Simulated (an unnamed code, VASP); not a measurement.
# Zr9Ti26O70 in two plane-wave programs

One calculation is typed for both programs; each brings its own data sets. How far apart do they land? Of the first pair: The structure shown is frame 23 of the unnamed code's trajectory.

Program: the unnamed code. Level of theory: plane waves, with VASP 6.6.1 beside it; r2SCAN. Results are calculated unless marked as measured.

## (1) The starting structure

The cell holds 105 atoms: 26 Ti, 9 Zr and 70 O. Its edges and angles: a = 11.076 Å, b = 11.076 Å, c = 11.076 Å, α = 90.0°, β = 90.0°, γ = 90.0°. As first built, before any earlier steps moved the atoms or strained the cell (in the runner's words): 105 atoms (26 Ti, 9 Zr, 70 O) placed at random at 3.98 g/cm^3, melted at 4000 K for 10 ps at fixed volume with the Morse and Coulomb pair potential with partial charges (Pedone, Malavasi, Menziani, Cormack and Segre, J. Phys. Chem. B 110, 11780 (2006)). Quenched from 4000 K to 300 K at 50 K/ps and fixed volume, held 10 ps at zero pressure, then minimised at fixed cell.

## (2) the unnamed code: dynamics, r2SCAN

The unnamed code runs on its default PAW (the set named soft_2) files.

One frame of this run of dynamics is then solved in both programs, so the motion causes no difference.

input.yaml

```yaml
crystal:
  lattice:
    - [11.07581, 0.0, 0.0]
    - [0.0, 11.07581, 0.0]
    - [0.0, 0.0, 11.07581]
  atoms:
    - { symbol: Ti, position: [0.18823, 0.19801, 0.67109] }
    - { symbol: Ti, position: [0.61608, 0.58385, 0.71554] }
    - { symbol: Ti, position: [0.70084, 0.85871, 0.78781] }
    - { symbol: Ti, position: [0.34767, 0.19834, 0.42061] }
    - { symbol: Ti, position: [0.44547, 0.00042, 0.66536] }
    - { symbol: Ti, position: [0.30785, 0.9275, 0.21832] }
    - { symbol: Ti, position: [0.5606, 0.58396, 0.37109] }
    - { symbol: Ti, position: [0.56582, 0.92492, 0.38684] }
    - { symbol: Ti, position: [0.2123, 0.41703, 0.2158] }
    - { symbol: Ti, position: [0.61395, 0.25841, 0.26262] }
    - { symbol: Ti, position: [0.48757, 0.52923, 0.08749] }
    - { symbol: Ti, position: [0.74828, 0.25003, 0.61022] }
    - { symbol: Ti, position: [0.8676, 0.36454, 0.36847] }
    - { symbol: Ti, position: [0.79507, 0.72551, 0.22001] }
    - { symbol: Ti, position: [0.44881, 0.30555, 0.70971] }
    - { symbol: Ti, position: [0.19611, 0.38432, 0.91299] }
    - { symbol: Ti, position: [0.03992, 0.73549, 0.61014] }
    - { symbol: Ti, position: [0.84822, 0.56056, 0.95226] }
    - { symbol: Ti, position: [0.2098, 0.91656, 0.80791] }
    - { symbol: Ti, position: [0.72478, 0.01677, 0.10922] }
    - { symbol: Ti, position: [0.8626, 0.9678, 0.48989] }
    - { symbol: Ti, position: [0.26406, 0.48429, 0.50592] }
    - { symbol: Ti, position: [0.0415, 0.99731, 0.07421] }
    - { symbol: Ti, position: [0.36922, 0.63099, 0.8126] }
    - { symbol: Ti, position: [0.99521, 0.42421, 0.67776] }
    - { symbol: Ti, position: [0.10828, 0.7511, 0.29664] }
    - { symbol: Zr, position: [0.42332, 0.13327, 0.99104] }
    - { symbol: Zr, position: [0.33585, 0.74708, 0.50427] }
    - { symbol: Zr, position: [0.16602, 0.71086, 0.99388] }
    - { symbol: Zr, position: [0.52508, 0.80975, 0.07312] }
[... 69 atom lines left out ...]
    - { symbol: O, position: [0.49564, 0.69332, 0.7297] }
    - { symbol: O, position: [0.00095, 0.28135, 0.38038] }
    - { symbol: O, position: [0.32745, 0.88869, 0.62866] }
    - { symbol: O, position: [0.02586, 0.24263, 0.68466] }
    - { symbol: O, position: [0.55114, 0.23876, 0.10165] }
    - { symbol: O, position: [0.33168, 0.80684, 0.08918] }
kpoints:
  mp_grid: { grid: [1, 1, 1] }
hamiltonian:
  xc: r2scan
scf:
  occupations: { method: fermi_dirac, width: 0.078 }
output:
  forces: true
md:
  timestep: 1.0
  n_steps: 68
  ensemble: nvt_nose_hoover
  temperature: 900
  initial_velocities: maxwell_boltzmann
  seed: 9899
```

Run with:

```
$ dft run input.yaml --threads 4 --pin off --max-ram 8192MiB --backend cpu --events-out ev --progress --plain --runs-dir out
```

Numbers of over 12 decimals in the logs are rounded to 6 here.

Log:

```text
Warning: md: disabling space-group detection — thermal motion breaks the input geometry's symmetry, so no spatial operation reduces the k-mesh or symmetrises the density; time reversal is kept, so that k and −k are solved as one point where they differ and the mesh holds both, and exact exchange and, on two spinor components, a DFT+U term hold to it where the run has them: on two components no moment then forms, and  [...]
Engine: dft, aarch64-unknown-linux-gnu
Pseudopotentials: kind: paw
Pseudopotential: Ti, paw, valence charge 12, recommended cutoff 500 eV (meta_gga), Ti.paw
Pseudopotential: Zr, paw, valence charge 12, recommended cutoff 500 eV (meta_gga), Zr.paw
Pseudopotential: O, paw, valence charge 6, recommended cutoff 500 eV (meta_gga), O.paw
Functional definition: r2SCAN
  parameter k0 = 0.174
  parameter k1 = 0.065
  parameter a1 = 4.9479
  exchange = r2scan_x(k0 = k0, k1 = k1, a1 = a1)
  correlation = r2scan_c
Crystal: 105 atoms, lattice volume = 1358.709 Å³
Basis set: ecut = 500 eV, 34457 PW (Γ), exchange–correlation on 324×324×324 points (64 copies of the dense FFT grid, shifted against one another)
Bands: 525, of which v1, the nominal top of the filled ones, is band 420 counted from 1 (419 counted from 0)
Symmetry: 1 space group operations
k-points: 1
Non-local potential: Ti, projectors of the file, l = 0: 3, l = 1: 2, l = 2: 3, l = 3: 1
Non-local potential: Zr, projectors of the file, l = 0: 3, l = 1: 2, l = 2: 2, l = 3: 2
Non-local potential: O, projectors of the file, l = 0: 2, l = 1: 2, l = 2: 1
PAW form: soft (Blöchl's): semilocal exchange-correlation on the pseudo side does not see the compensation charge
PAW frozen core: Ti, regenerated for the run's functional (the file was generated under x = pbe(κ = 0.804, μ = 0.219515), c = pbe(β = 0.066725))
PAW frozen core: Zr, regenerated for the run's functional (the file was generated under x = pbe(κ = 0.804, μ = 0.219515), c = pbe(β = 0.066725))
PAW frozen core: O, regenerated for the run's functional (the file was generated under x = pbe(κ = 0.804, μ = 0.219515), c = pbe(β = 0.066725))
PAW one-centre angular grid: Ti, 590 points (default); XC on 160 Gauss nodes
PAW one-centre angular grid: Zr, 590 points (default); XC on 160 Gauss nodes
PAW one-centre angular grid: O, 302 points (default); XC on 160 Gauss nodes
Initial density: superposition of atomic densities (neutral atoms: chi_scale 0, normalization atom), corrected by the library's trained network
Initial wavefunctions: pseudopotential atomic-orbital guess
Functional: x = r2scan, c = r2scan; τ floored in thin density (d = 2e-4 eV/Å³)
SCF iter   1: F=—  HF=-142825.140585 eV  |F-HF|=—  |Δ(HF+E_count)|=         —  Δρ=2.30e-2  dr2=8.76e0  dr2_τ=6.67e0  ethr=1.77e-3  ⟨swp⟩=4.0  Hψ=1980  notcnv=0  defer=2
preconditioner: auto → Resta (q_TF=auto, 2.518 Å⁻¹)  ε∞=5.8  [insulator: Δε(μ)=3.012 eV  Ē_g=10.932 eV  σ=0.078 eV  W_gap=1.00  n_scr=364 (ndim 8)  ℏωp=23.8 eV  f_vac=0.093  D(μ)=0.00/eV (n_scr^D=0)  ε∞_Penn≈5.8]
SCF iter   2: F=—  HF=-142825.634655 eV  |F-HF|=—  |Δ(HF+E_count)|=   4.94e-1  Δρ=1.19e-2  dr2=1.20e0  dr2_τ=4.91e-1  ethr=1.04e-3  ⟨swp⟩=2.0  Hψ=1023  notcnv=0  defer=71
SCF iter   3: F=—  HF=-142825.480775 eV  |F-HF|=—  |Δ(HF+E_count)|=   1.54e-1  Δρ=3.99e-3  dr2=1.61e-1  dr2_τ=1.28e-2  ethr=1.43e-4  ⟨swp⟩=3.0  Hψ=846  notcnv=0  defer=32
automatic band count: iteration 3 solves 499 bands in place of 525: the levels show a gap, and the empty bands left out lie too high to hold charge; the band table lists the bands solved (type scf.n_extra_bands for more)
SCF iter   4: F=—  HF=-142825.472849 eV  |F-HF|=—  |Δ(HF+E_count)|=   7.93e-3  Δρ=2.01e-3  dr2=5.33e-2  dr2_τ=7.19e-3  ethr=1.92e-5  ⟨swp⟩=2.0  Hψ=897  notcnv=0  defer=32
SCF iter   5: F=—  HF=-142825.467084 eV  |F-HF|=—  |Δ(HF+E_count)|=   5.76e-3  Δρ=5.95e-4  dr2=4.37e-3  dr2_τ=5.99e-4  ethr=6.35e-6  ⟨swp⟩=2.0  Hψ=893  notcnv=0  defer=31
automatic band count: iteration 5 solves 498 bands in place of 499: the levels show a gap, and the empty bands left out lie too high to hold charge; the band table lists the bands solved (type scf.n_extra_bands for more)
SCF iter   6: F=—  HF=-142825.467336 eV  |F-HF|=—  |Δ(HF+E_count)|=   2.52e-4  Δρ=2.57e-4  dr2=1.11e-3  dr2_τ=1.16e-4  ethr=5.20e-7  ⟨swp⟩=2.0  Hψ=692  notcnv=0  defer=31
SCF iter   7: F=—  HF=-142825.467391 eV  |F-HF|=—  |Δ(HF+E_count)|=   5.48e-5  Δρ=1.31e-4  dr2=3.08e-4  dr2_τ=2.66e-5  ethr=1.32e-7  ⟨swp⟩=2.0  Hψ=886  notcnv=0  defer=31
[...]
SCF iter   3: F=—  HF=-142820.681463 eV  |F-HF|=—  |Δ(HF+E_count)|=   7.11e-4  Δρ=4.28e-4  dr2=2.67e-3  dr2_τ=2.43e-4  ethr=8.68e-7  ⟨swp⟩=2.0  Hψ=729  notcnv=0
SCF iter   4: F=—  HF=-142820.681272 eV  |F-HF|=—  |Δ(HF+E_count)|=   1.91e-4  Δρ=1.67e-4  dr2=4.05e-4  dr2_τ=5.98e-5  ethr=3.18e-7  ⟨swp⟩=2.0  Hψ=729  notcnv=0
SCF iter   5: F=—  HF=-142820.681274 eV  |F-HF|=—  |Δ(HF+E_count)|=   1.87e-6  Δρ=6.60e-5  dr2=6.12e-5  dr2_τ=4.87e-6  ethr=4.82e-8  ⟨swp⟩=2.0  Hψ=731  notcnv=0
SCF iter   6: F=—  HF=-142820.686360 eV  |F-HF|=—  |Δ(HF+E_count)|=   5.09e-3  Δρ=4.39e-5  dr2=2.90e-5  dr2_τ=3.10e-6  ethr=7.28e-9  ⟨swp⟩=2.0  Hψ=831  notcnv=0
SCF iter   7: F=—  HF=-142820.686359 eV  |F-HF|=—  |Δ(HF+E_count)|=   1.25e-6  Δρ=1.47e-5  dr2=2.97e-6  dr2_τ=3.43e-7  ethr=3.46e-9  ⟨swp⟩=2.0  Hψ=831  notcnv=0
SCF iter   8: F=—  HF=-142820.686360 eV  |F-HF|=—  |Δ(HF+E_count)|=   3.68e-7  Δρ=7.60e-6  dr2=8.33e-7  dr2_τ=7.16e-8  ethr=3.53e-10  ⟨swp⟩=2.0  Hψ=831  notcnv=0
SCF iter   9: F=—  HF=-142820.686360 eV  |F-HF|=—  |Δ(HF+E_count)|=   2.20e-7  Δρ=4.00e-6  dr2=2.75e-7  dr2_τ=2.42e-8  ethr=9.92e-11  ⟨swp⟩=2.0  Hψ=831  notcnv=0
SCF iter  10: F=-142820.686360 eV  HF=-142820.686360 eV  |F-HF|=8.64e-9  |Δ(HF+E_count)|=   1.51e-9  Δρ=1.50e-6  dr2=3.99e-8  dr2_τ=4.13e-9  ethr=1.19e-11  ⟨swp⟩=4.0  Hψ=1405  notcnv=0
SCF 69 converged in 10 iterations: F = -142820.686360 eV  dr2 = 3.99e-8
md step    68: t =    68.00 fs  T =   622.0 K  F+E_penalty+E_count = -142820.68635971 eV  E_kin = 8.361135 eV  conserved = -142813.36751376 eV  (10 SCF iters)
iter 1 solved again at ethr=4.70e-12 eV; its pass at ethr=3.10e-3 eV (dr2=3.95e-8 eV) is discarded
SCF iter   1: F=—  HF=-142820.686360 eV  |F-HF|=—  |Δ(HF+E_count)|=         —  Δρ=1.50e-6  dr2=4.00e-8  dr2_τ=4.14e-9  ethr=4.70e-12  ⟨swp⟩=4.0  Hψ=2044  notcnv=0
preconditioner: auto → Resta (q_TF=auto, 2.518 Å⁻¹)  ε∞=6.1  [insulator: Δε(μ)=2.468 eV  Ē_g=10.557 eV  σ=0.078 eV  W_gap=1.00  n_scr=364 (ndim 8)  ℏωp=23.8 eV  f_vac=0.100  D(μ)=0.00/eV (n_scr^D=0)  ε∞_Penn≈6.1]
SCF iter   2: F=-142820.686360 eV  HF=-142820.686360 eV  |F-HF|=1.60e-9  |Δ(HF+E_count)|=   2.91e-9  Δρ=8.14e-7  dr2=1.52e-8  dr2_τ=1.32e-9  ethr=4.70e-12  ⟨swp⟩=3.0  Hψ=1348  notcnv=0
SCF 70 converged in 2 iterations: F = -142820.686360 eV  dr2 = 1.52e-8
SCF converged after 2 iterations
Free energy (F): -142820.686360 eV
Harris-Foulkes:  -142820.686360 eV  (|F-HF|=1.60e-9)
Internal energy: -142820.686359 eV  (E = F + TS)
E sigma→0 (E₀):  -142820.686359 eV
Entropy (-TS):   -0.000001 eV (-0.000 meV/atom)
Fermi energy:    7.829011 eV
--- Per-component energies (eV) ---
  E_band       = -8742.460207
  E_kinetic    = 22423.225239
  E_local      = -65340.778439  (includes V_loc(G=0)·N_el)
  E_nonlocal   = 4060.619234
  E_hartree    = 24983.838268
  E_xc         = -8987.695638
  E_vxc        = -12812.772150  (∫ρ·V_xc dr)
  E_paw        = -65340.277277  (= ΣΔE_a)
  E_vpaw       = -7880.888010  (= ΣTr[D̂ρ^β])
  E_aug_tail   = 0.073931  (compensation charges beyond the density's cutoff)
  E_vtau       = 840.380838  (kinetic-family band-sum trace: ∫τ·v_τ [+ j·A + Jᵃ·Aᵃ] dr)
  E_ewald      = -54609.383253
  E_core_change = -10.308425  (= ΣΔE_core)
  E_smearing   = -0.000001  (= −TS)
  E_closure    = 0.000000  (closes the sum)
  Σ components = -142820.686360   (vs F -142820.686360, Δ=0.00e0)
--- Forces (eV/Å), atoms counted from 1 ---
  atom   1  Ti    -0.90577844     1.55053771     1.35240479
  atom   2  Ti    -1.17449216    -1.33467568     0.10433877
  atom   3  Ti     0.28675547    -1.56736994     1.26936132
  atom   4  Ti    -1.70306970     1.42701609     0.34527509
  atom   5  Ti    -0.76725411    -1.49351702     1.35052242
  atom   6  Ti    -0.74236996    -0.81473772     0.03598819
  atom   7  Ti     1.85618801     2.17572546     1.34254690
  atom   8  Ti    -0.01856767    -2.22091806    -1.18745873
  atom   9  Ti    -0.92164188     0.03488955     0.10101574
  atom  10  Ti     0.35908257     0.98126260    -1.01493910
  atom  11  Ti    -0.25993979    -0.54382792     0.16224643
  atom  12  Ti    -0.44065436    -1.02811364     0.73781107
  atom  13  Ti    -3.70256895     3.25271615     0.40030286
  atom  14  Ti     1.33308637    -0.86477808     1.64737799
  atom  15  Ti     1.23127029     2.84077633    -0.06963238
  atom  16  Ti    -1.50766451     1.02366447    -1.54614959
  atom  17  Ti     0.25055484     0.55873525    -0.80975808
  atom  18  Ti    -3.22981064    -0.22011464     0.04523278
  atom  19  Ti     0.38073775     0.03013783     0.29087856
  atom  20  Ti     0.80094396     0.41101755    -0.58217210
  atom  21  Ti     0.62740220    -0.25008288     1.36983157
  atom  22  Ti     1.48120521    -1.27726623     0.46312577
  atom  23  Ti     1.06871900     1.21063384     0.07776337
  atom  24  Ti     0.61968596    -0.29352993    -0.67123447
[...]
atom  98  O      0.81189294    -2.37565024    -0.57886798
  atom  99  O     -0.28052569     2.47013881    -1.00584552
  atom 100  O      0.81906838     0.32995082    -0.60882674
  atom 101  O      1.69670616    -1.10120258    -0.23089045
  atom 102  O      1.30689389     0.01303761    -1.26005669
  atom 103  O     -0.29183183     0.50423210    -0.49898577
  atom 104  O      0.19621072    -0.53413868     0.20184519
  atom 105  O      0.13288926    -0.02326878     1.84207499
  max |Σ_I F_I| component: 3.63e-4 eV/Å
--- MD trajectory: 68 steps, t = 0.0 → 68.0 fs ---
  final state: T = 622.0 K   F+E_penalty+E_count = -142820.68635971 eV   E_kin = 8.361135 eV
  conserved energy: peak-to-peak 7.597e-3 eV (7.235e-5 eV/atom) over 68.0 fs
```

Run time: 39 min. Hardware: 4 threads of Arm Neoverse V2, shared host; peak memory 4.2 GiB.

## (3) VASP: single point, r2SCAN, pair 1

The same cell, functional, mesh and smearing now go to VASP, with its own data sets.

Lines of VASP's logs that name or quote its potential files are left out.

INCAR

```
SYSTEM = Zr9Ti26O70
PREC = Accurate
ENCUT = 580
EDIFF = 1E-06
NELM = 120
ISMEAR = -1
SIGMA = 0.078
LREAL = Auto
ALGO = Normal
METAGGA = R2SCAN
LASPH = .TRUE.
NBANDS = 493
LORBIT = 11
LWAVE = .FALSE.
LCHARG = .FALSE.
ISIF = 2
GGA_COMPAT = .FALSE.
EFERMI = MIDGAP
LMIXTAU = .TRUE.
```

POSCAR

```
Zr9Ti26O70
1.0
   11.0758100000      0.0000000000      0.0000000000
    0.0000000000     11.0758100000      0.0000000000
    0.0000000000      0.0000000000     11.0758100000
Ti Zr O
26 9 70
Direct
    0.1921755610      0.1922477905      0.6734767028
    0.6019966034      0.5844448397      0.7197848284
    0.7020615197      0.8582487421      0.7896126784
    0.3445797644      0.1900086766      0.4186330390
    0.4315440586      0.9956210878      0.6676622297
    0.3192001307      0.9326992789      0.2137450895
    0.5537382819      0.5661256378      0.3827801308
    0.5565823177      0.9283925961      0.3936687249
    0.2171398751      0.4052796139      0.2181781739
    0.6180947488      0.2611005425      0.2561437944
    0.4925960268      0.5257945017      0.0976181426
    0.7547890403      0.2410568618      0.6184649249
    0.8698596310      0.3580325051      0.3756294122
    0.7971335731      0.7237213351      0.2293556859
    0.4564722580      0.3146316161      0.7037589124
    0.1934486056      0.3837732861      0.9155267199
    0.0443489009      0.7412098980      0.6080277650
    0.8415366461      0.5569705511      0.9598395061
    0.2091494888      0.9181360099      0.8100084779
    0.7181686938      0.0181025135      0.1128585629
    0.8629978304      0.9713330221      0.4973902586
    0.2797628345      0.4809670805      0.5096512129
    0.0350493553      0.9907085802      0.0750012866
    0.3651380802      0.6285589948      0.8092500684
    0.0112307813      0.4229487505      0.6763297673
    0.1167589549      0.7648199093      0.2923849362
    0.4286097360      0.1435290060      0.9935797021
    0.3302873560      0.7575608466      0.4981667255
    0.1603584749      0.7111985489      0.9925865467
    0.5345703836      0.8103425393      0.0621444391
[... 69 atom lines left out ...]
    0.4932731782      0.7034338798      0.7187013862
    0.0118004913      0.2803858138      0.3636754332
    0.3117514656      0.8951128631      0.6041183444
    0.0372704118      0.2477561461      0.6820449249
    0.5554808181      0.2514488782      0.0916140671
    0.3510533315      0.8077151919      0.0782877279
```

KPOINTS

```
Automatic mesh
0
Gamma
1 1 1
0 0 0
```

Potentials, in the order of the species: Ti_sv, Zr_sv and O (PBE family, release 64).

Run with:

```
$ export OMP_NUM_THREADS=3
$ mpirun -np 1 vasp_gam
```

Log:

```text
[banner, memory and clock lines left out]
running    1 mpi-ranks, on    1 nodes
[...]
Offloading initialized ...    1 GPUs detected
[...]
|                                                                             |
|               ----> ADVICE to this user running VASP <----                  |
|                                                                             |
|     You enforced a specific xc type in the INCAR file but a different       |
|     [... a line on the potential file left out ...]
|     I HOPE YOU KNOW WHAT YOU ARE DOING!                                     |
|                                                                             |

 LDA part: xc-table for (None), standard interpolation
 POSCAR, INCAR and KPOINTS ok, starting setup
[...]
entering main loop
       N       E                     dE             d eps       ncg     rms          rms(c)
DAV:   1     0.169395841163E+05    0.16940E+05   -0.50574E+05   986   0.226E+03
DAV:   2     0.238291677237E+04   -0.14557E+05   -0.14014E+05   994   0.693E+02
DAV:   3    -0.134361867540E+04   -0.37265E+04   -0.35365E+04  1186   0.304E+02
DAV:   4    -0.180829377670E+04   -0.46468E+03   -0.46309E+03  1404   0.113E+02
[...]
DAV:  19    -0.129372072463E+04   -0.38582E-05   -0.19013E-05  1340   0.883E-03    0.564E-03
DAV:  20    -0.129372072594E+04   -0.13070E-05   -0.15236E-06   660   0.344E-03    0.372E-03
DAV:  21    -0.129372072669E+04   -0.75400E-06   -0.19375E-06   636   0.293E-03
   1 F= -.12937207E+04 E0= -.12937207E+04  d E =-.146738E-05
```

Hardware: 1 × NVIDIA H100 80GB HBM3 (shared with other runs) with 1 MPI rank × 3 threads of AMD EPYC 7R13 (Zen 3), shared host.

From OUTCAR (step 3):

```text
  FREE ENERGIE OF THE ION-ELECTRON SYSTEM (eV)
  ---------------------------------------------------
  free  energy   TOTEN  =     -1293.7207266909 eV

  energy  without entropy=    -1293.7207252235  energy(sigma->0) =    -1293.72072596

[... 2 further parts left out ...]
[key lines of the parts left out:]
E-fermi :   4.3494
```

This run has no spin polarisation, so a moment on Ti, if there is one, isn't seen.

## (4) Comparison

Known differences besides the potentials themselves: VASP keeps PBE cores, the unnamed code makes them for the functional; the cutoff is 500 eV in the unnamed code and 580 eV in VASP (PREC = Accurate, projectors in real space); in our runs with r2SCAN, forces from VASP's data set Ti_sv part from the unnamed code's all-electron ones, so neither program is the reference here. Total energies have different zeros and are not compared.

Forces on 10 of the 105 atoms, those with the largest forces and the largest differences (eV/Å; atoms numbered as in POSCAR):

```
atom        unnamed x, y, z           VASP x, y, z
 Ti7   3.448, 1.905, -0.543   3.554, 2.045, -0.525
Ti10   0.927, -0.026, 0.236    1.248, 0.100, 0.125
Ti12  -1.426, 2.400, -0.737  -1.509, 2.312, -0.803
Ti23   1.702, 0.999, -0.531   2.188, 1.093, -0.640
Zr29   0.297, -3.930, 0.153   0.337, -4.036, 0.124
Zr30  -1.689, -1.027, 2.032  -1.691, -1.041, 2.082
 O47  -0.528, 3.215, -0.353  -0.572, 3.298, -0.337
 O74  -1.708, -2.107, 0.479  -1.738, -2.148, 0.476
 O81  -1.885, -0.337, 0.025  -2.375, -0.467, 0.084
O102   -0.088, 1.306, 2.624   -0.169, 1.297, 2.631
```

The forces differ by 83 meV/Å r.m.s., which is 8.7 % of the r.m.s. force of 0.959 eV/Å (both taken over all components).

## (5) the unnamed code: dynamics, r2SCAN

One frame of this run of dynamics is then solved in both programs, so the motion causes no difference.

The structure compared here is frame 46 of the unnamed code's trajectory.

This is the run of step 2 again, met here at its other cell.

(Part 1 of 2 ends here.)

[Lines on the potential files, build, host, timing and source positions are cut from VASP's logs without a mark.]

[Logs are printed without paths, hosts, clocks, repeated set-up lines and the standing remarks that a program may print on its own settings, such as how far it seeks lower states.]

[Hosts, paths, dates, database ids (printed as entryN), source tags and the programs' standing remarks are cut or masked in the printed files.]

[VASP runs that did not converge can be left out without a line of their own.]
